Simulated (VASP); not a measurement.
A run of VASP 6.6.1:

INCAR

```
PREC = Accurate
ENCUT = 520
EDIFF = 1E-7
ISMEAR = 0
SIGMA = 0.02
LREAL = F
LASPH = T
NELM = 80
ALGO = Normal
ISIF = 2
LWAVE = F
LCHARG = F
GGA = CA
```

Contents of KPOINTS:

```
regular mesh
0
Gamma
  11 11 11
```

The input POSCAR:

```
MoPd
4.9134
    0.282425197725      0.163058263931      0.945327305064
   -0.282425197725      0.163058263931      0.945327305064
    0.000000000000     -0.326116527863      0.945327305064
Pd Mo
1 1
Direct
    0.5000000000      0.5000000000      0.5000000000
    0.0000000000      0.0000000000      0.0000000000
```

Potentials or basis: VASP PAW LDA potentials, release 64 (Pd, Mo_sv).

Run with:

```console
$ cat potpaw_LDA.64/Pd/POTCAR potpaw_LDA.64/Mo_sv/POTCAR > POTCAR
$ mpirun -np 1 vasp_std > vasp.out
```

Hardware: 1 thread of Intel(R) Xeon(R) Platinum 8488C (Sapphire Rapids) (shared host).

Q: How long does it take, and how much memory?

A: It took 120 s on 1 thread of Intel(R) Xeon(R) Platinum 8488C (Sapphire Rapids), with other jobs on the host, peak memory 0.26 GiB. Counts: scf iterations 15, k points 146.
